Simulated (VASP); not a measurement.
A run of VASP 6.6.1:

Contents of INCAR:

```
SYSTEM = MoPt
PREC = Accurate
ENCUT = 520
EDIFF = 1E-7
ISMEAR = -1
SIGMA = 0.05
LREAL = .FALSE.
LASPH = .TRUE.
NELM = 100
ALGO = Normal
ISIF = 2
LWAVE = .FALSE.
LCHARG = .TRUE.
GGA = PE
LELF = .TRUE.
LVHAR = .TRUE.
NBANDS = 19
```

File KPOINTS:

```
regular mesh
0
G
  11 10 6
  0 0 0
```

File POSCAR:

```
MoPt
1.0
    2.9247529900     -0.0643787900      0.0636010700
   -1.5181301600      2.6271508100     -0.2340049500
    0.1020486300     -0.3746301900      4.8148344500
Mo Pt
1 1
Direct
    0.6399740100      0.3022758000      0.9999043600
    0.3600259900      0.6977242000      0.5000956400
```

Potentials or basis: VASP PAW PBE potentials, release 64 (Mo_sv, Pt).

Run with:

```bash
$ cat potpaw_PBE.64/Mo_sv/POTCAR potpaw_PBE.64/Pt/POTCAR > POTCAR
$ mpirun -np 1 vasp_std > vasp.out
```

Hardware: 1 thread of Intel(R) Xeon(R) Platinum 8259CL CPU @ 2.50GHz (Skylake/Cascade Lake) (shared host).

Estimate the wall time of this run.

Run time: 3.8 min on 1 thread of Intel(R) Xeon(R) Platinum 8259CL CPU @ 2.50GHz (Skylake/Cascade Lake) (shared host), peak memory 0.35 GiB. Counts: scf iterations 15, k points 332.
